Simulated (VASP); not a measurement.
# InAg (Pm-3m) in VASP: a series of runs, part 2 of 2

VASP 6.6.1.

## Step 3: Relaxation of cell and atoms, PBEsol+D4, target pressure 2 GPa, at which the enthalpy is minimised

Contents of INCAR:

```
SYSTEM = InAg
ALGO     = Normal         ! electronic algorithm
EDIFF    = 1E-6           ! SCF threshold, eV
EDIFFG   = -0.001         ! ionic threshold
ENCUT    = 600            ! plane-wave cutoff, eV
GGA      = PS             ! functional
IBRION   = 2              ! ionic algorithm
ISIF     = 3              ! what is computed and relaxed
ISMEAR   = -1             ! smearing method
IVDW     = 13             ! dispersion correction
LASPH    = .True.         ! aspherical terms in the spheres
LCHARG   = .False.        ! write CHGCAR
LREAL    = .False.        ! projectors in reciprocal space
LWAVE    = .False.        ! write WAVECAR
NELM     = 60             ! most SCF steps
NSW      = 80             ! ionic steps
PREC     = Accurate       ! precision mode
PSTRESS  = 20.0         
SIGMA    = 0.1            ! smearing width, eV
```

Contents of KPOINTS:

```
k-points
0
Gamma
  7 7 7
  0 0 0
```

Contents of POSCAR:

```
InAg
1.0
    3.4647890000      0.0000000000      0.0000000000
    0.0000000000      3.4647890000      0.0000000000
    0.0000000000      0.0000000000      3.4647890000
In Ag
1 1
Direct
    0.5000000000      0.5000000000      0.5000000000
    0.0000000000      0.0000000000      0.0000000000
```

Potentials or basis: VASP PAW PBE potentials, release 64 (In_d, Ag).

Started as:

```bash
$ cat potpaw_PBE.64/In_d/POTCAR potpaw_PBE.64/Ag/POTCAR > POTCAR
$ mpirun -np 1 vasp_std > vasp.out
```

It took 62 s on 1 thread of AMD EPYC 7R13, shared host; peak memory 0.14 GiB.

It converged, with:

```
Free energy                                            : -6.8080 eV
Relaxed volume                                         : 18.95 Å³/atom
Relaxed cell                                           : a = 3.359 Å, b = 3.359 Å, c = 3.359 Å, α = 90.00°, β = 90.00°, γ = 90.00°
Space group after relaxing (to 0.05 Å)                 : Pm-3m (No. 221)
Energy change on relaxing (the enthalpy is what falls) : -19.2 meV/atom
Ionic steps                                            : 3
Pressure after relaxing                                : 2.0 GPa
Band gap on the k mesh                                 : none (metal or under the smearing width)
Dispersion energy per atom                             : -0.294 eV
```

Step by step:
| step | energy change (eV) | largest force (eV/Å) | pressure (GPa) | volume (Å³) |
| --- | --- | --- | --- | --- |
| 1 | 0.0000 | 0.0000 | -4.62 | 41.59 |
| 2 | -0.0098 | 0.0000 | 5.40 | 36.63 |
| 3 | -0.0383 | 0.0000 | 2.01 | 37.89 |

Final structure:
```
In Ag
1.0
     3.35880    0.00000    0.00000
     0.00000    3.35880    0.00000
     0.00000    0.00000    3.35880
In Ag
1 1
Cartesian
  1.6794 1.6794 1.6794
  0.0000 0.0000 0.0000
```

Levels at points of the mesh, in eV from the Fermi level:
| k point | band 10 | band 11 | band 12 | band 13 | band 14 | band 15 |
| --- | --- | --- | --- | --- | --- | --- |
| (0.00, 0.00, 0.00) | -4.77 | -4.77 | 3.32 | 3.32 | 3.32 | 7.19 |

Caveat: the cell is relaxed towards a set pressure, so the enthalpy falls and the energy may rise; the PAW data sets were made with another functional, which shifts forces and pressure a little; pairwise dispersion overbinds metals, which lowers pressure and volume.

## Step 4: Relaxation of cell and atoms, PBEsol+D4, target pressure 5 GPa, at which the enthalpy is minimised

Contents of INCAR:

```
SYSTEM = InAg
ALGO     = Normal         ! electronic algorithm
EDIFF    = 1E-6           ! SCF threshold, eV
EDIFFG   = -0.001         ! ionic threshold
ENCUT    = 600            ! plane-wave cutoff, eV
GGA      = PS             ! functional
IBRION   = 2              ! ionic algorithm
ISIF     = 3              ! what is computed and relaxed
ISMEAR   = -1             ! smearing method
IVDW     = 13             ! dispersion correction
LASPH    = .TRUE.         ! aspherical terms in the spheres
LCHARG   = .FALSE.        ! write CHGCAR
LREAL    = .FALSE.        ! projectors in reciprocal space
LWAVE    = .FALSE.        ! write WAVECAR
NELM     = 60             ! most SCF steps
NSW      = 80             ! ionic steps
PREC     = Accurate       ! precision mode
PSTRESS  = 50.0         
SIGMA    = 0.1            ! smearing width, eV
```

Contents of KPOINTS:

```
k-points
0
G
  7 7 7
  0 0 0
```

POSCAR is that of step 3.

Started as:

```bash
$ cat potpaw_PBE.64/In_d/POTCAR potpaw_PBE.64/Ag/POTCAR > POTCAR
$ mpirun -np 1 vasp_std > vasp.out
```

Run time: 2.3 min. Hardware: 1 thread of AMD EPYC 7R13, shared host; peak memory 0.15 GiB.

The run converged. Its results:

- Free energy: -6.7837 eV
- Relaxed volume: 18.38 Å³/atom
- Relaxed cell: a = 3.325 Å, b = 3.325 Å, c = 3.325 Å, α = 90.00°, β = 90.00°, γ = 90.00°
- Space group after relaxing (to 0.05 Å): Pm-3m (No. 221)
- Energy change on relaxing (the enthalpy is what falls): -7.0 meV/atom
- Ionic steps: 10
- Pressure after relaxing: 5.0 GPa
- Band gap on the k mesh: none (metal or under the smearing width)
- Dispersion energy per atom: -0.303 eV

The path:
```tsv
step	energy change (eV)	largest force (eV/Å)	pressure (GPa)	volume (Å³)
1	0.0000	0.0000	-4.62	41.59
2	0.1098	0.0000	13.28	34.52
3	-0.0152	0.0000	4.91	36.80
4	-0.0123	0.0000	5.14	36.71
5	-0.0148	0.0000	4.96	36.79
6	-0.0142	0.0000	5.01	36.77
7	-0.0144	0.0000	4.99	36.77
8	-0.0143	0.0000	4.96	36.77
9	-0.0137	0.0000	5.06	36.75
10	-0.0141	0.0000	5.00	36.77
```

Final structure:
```cif
data_structure
_symmetry_space_group_name_H-M 'P 1'
_symmetry_Int_Tables_number 1
_cell_length_a 3.3252
_cell_length_b 3.3252
_cell_length_c 3.3252
_cell_angle_alpha 90.000
_cell_angle_beta 90.000
_cell_angle_gamma 90.000
_cell_volume 36.77
loop_
_atom_site_label
_atom_site_type_symbol
_atom_site_fract_x
_atom_site_fract_y
_atom_site_fract_z
_atom_site_occupancy
In1 In 0.50000 0.50000 0.50000 1
Ag1 Ag 0.00000 0.00000 0.00000 1
```

Levels at points of the mesh, in eV from the Fermi level:
| k point | band 8 | band 9 | band 10 | band 11 | band 12 | band 13 | band 14 | band 15 | band 16 |
| --- | --- | --- | --- | --- | --- | --- | --- | --- | --- |
| (0.00, 0.00, 0.00) | -5.93 | -4.90 | -4.90 | -4.90 | 3.30 | 3.30 | 3.30 | 7.49 | 9.01 |

Caveat: the cell is relaxed towards a set pressure, so the enthalpy falls and the energy may rise; the PAW data sets were made with another functional, which shifts forces and pressure a little; pairwise dispersion overbinds metals, which lowers pressure and volume.

## Step 5: Relaxation of cell and atoms, PBEsol+D4, target pressure 10 GPa, at which the enthalpy is minimised

Contents of INCAR:

```
SYSTEM = InAg
ALGO = Normal
EDIFF = 1E-6
EDIFFG = -0.001
ENCUT = 600
GGA = PS
IBRION = 2
ISIF = 3
ISMEAR = -1
IVDW = 13
LASPH = .True.
LCHARG = .False.
LREAL = .False.
LWAVE = .False.
NELM = 80
NSW = 80
PREC = Accurate
PSTRESS = 100.0
SIGMA = 0.1
```

Contents of KPOINTS:

```
k-points
0
Gamma
  7 7 7
  0 0 0
```

POSCAR is that of step 4.

Started as:

```bash
$ cat potpaw_PBE.64/In_d/POTCAR potpaw_PBE.64/Ag/POTCAR > POTCAR
$ mpirun -np 1 vasp_std > vasp.out
```

Wall time 2.3 min (1 thread of AMD EPYC 7R13, shared host); peak memory 0.15 GiB.

The run converged. Its results:

```
Free energy                                            : -6.7164 eV
Relaxed volume                                         : 17.65 Å³/atom
Relaxed cell                                           : a = 3.281 Å, b = 3.281 Å, c = 3.281 Å, α = 90.00°, β = 90.00°, γ = 90.00°
Space group after relaxing (to 0.05 Å)                 : Pm-3m (No. 221)
Energy change on relaxing (the enthalpy is what falls) : +26.6 meV/atom
Ionic steps                                            : 12
Pressure after relaxing                                : 10.0 GPa
Band gap on the k mesh                                 : none (metal or under the smearing width)
Dispersion energy per atom                             : -0.315 eV
```

The path:
| step | energy change (eV) | largest force (eV/Å) | pressure (GPa) | volume (Å³) |
| --- | --- | --- | --- | --- |
| 1 | 0.0000 | 0.0000 | -4.62 | 41.59 |
| 2 | 0.5781 | 0.0000 | 33.71 | 31.18 |
| 3 | 0.0455 | 0.0000 | 9.50 | 35.43 |
| 4 | 0.0526 | 0.0000 | 9.89 | 35.31 |
| 5 | 0.0601 | 0.0000 | 10.35 | 35.19 |
| 6 | 0.0487 | 0.0000 | 9.74 | 35.38 |
| 7 | 0.0534 | 0.0000 | 9.96 | 35.30 |
| 8 | 0.0541 | 0.0000 | 10.05 | 35.29 |
| 9 | 0.0537 | 0.0000 | 10.03 | 35.30 |
| 10 | 0.0536 | 0.0000 | 10.04 | 35.30 |
| 11 | 0.0535 | 0.0000 | 10.03 | 35.30 |
| 12 | 0.0532 | 0.0000 | 9.99 | 35.30 |

Final structure:
```xyz
2
Lattice="3.2805 0.0000 0.0000 0.0000 3.2805 0.0000 0.0000 0.0000 3.2805" Properties=species:S:1:pos:R:3 pbc="T T T"
In    1.6403    1.6403    1.6403
Ag    0.0000    0.0000    0.0000
```

Levels at points of the mesh, in eV from the Fermi level:
```
           k point  band 9  band 10  band 11  band 12  band 13  band 14  band 15  band 16
(0.00, 0.00, 0.00)   -5.10    -5.10    -5.10     3.25     3.25     3.25     7.88     9.16
```

Caveat: the cell is relaxed towards a set pressure, so the enthalpy falls and the energy may rise; the volume moved by over 15 % at a fixed basis, so the end points are rough; the PAW data sets were made with another functional, which shifts forces and pressure a little; pairwise dispersion overbinds metals, which lowers pressure and volume.

## Step 6: Summary

| cell | target pressure | gap on the mesh (eV) | pressure (GPa) |
| --- | --- | --- | --- |
| relaxed | - | none | 0.0 |
| relaxed to 2 GPa | 2 GPa | none | 2.0 |
| relaxed to 5 GPa | 5 GPa | none | 5.0 |
| relaxed to 10 GPa | 10 GPa | none | 10.0 |

Alike in all rows: task relaxation of cell and atoms; level PBEsol+D4; potentials or basis VASP PAW PBE potentials, release 64 (In_d, Ag); no spin polarisation; k mesh 7 × 7 × 7; cutoff (eV) 600; smearing fermi-dirac 0.1 eV.

Caveats: the PAW data sets were made with another functional, which shifts forces and pressure a little; pairwise dispersion overbinds metals, which lowers pressure and volume; the cell is relaxed towards a set pressure, so the enthalpy falls and the energy may rise (some runs); the volume moved by over 15 % at a fixed basis, so the end points are rough (some runs).

Absolute energies hang on the potentials; compare differences alone.
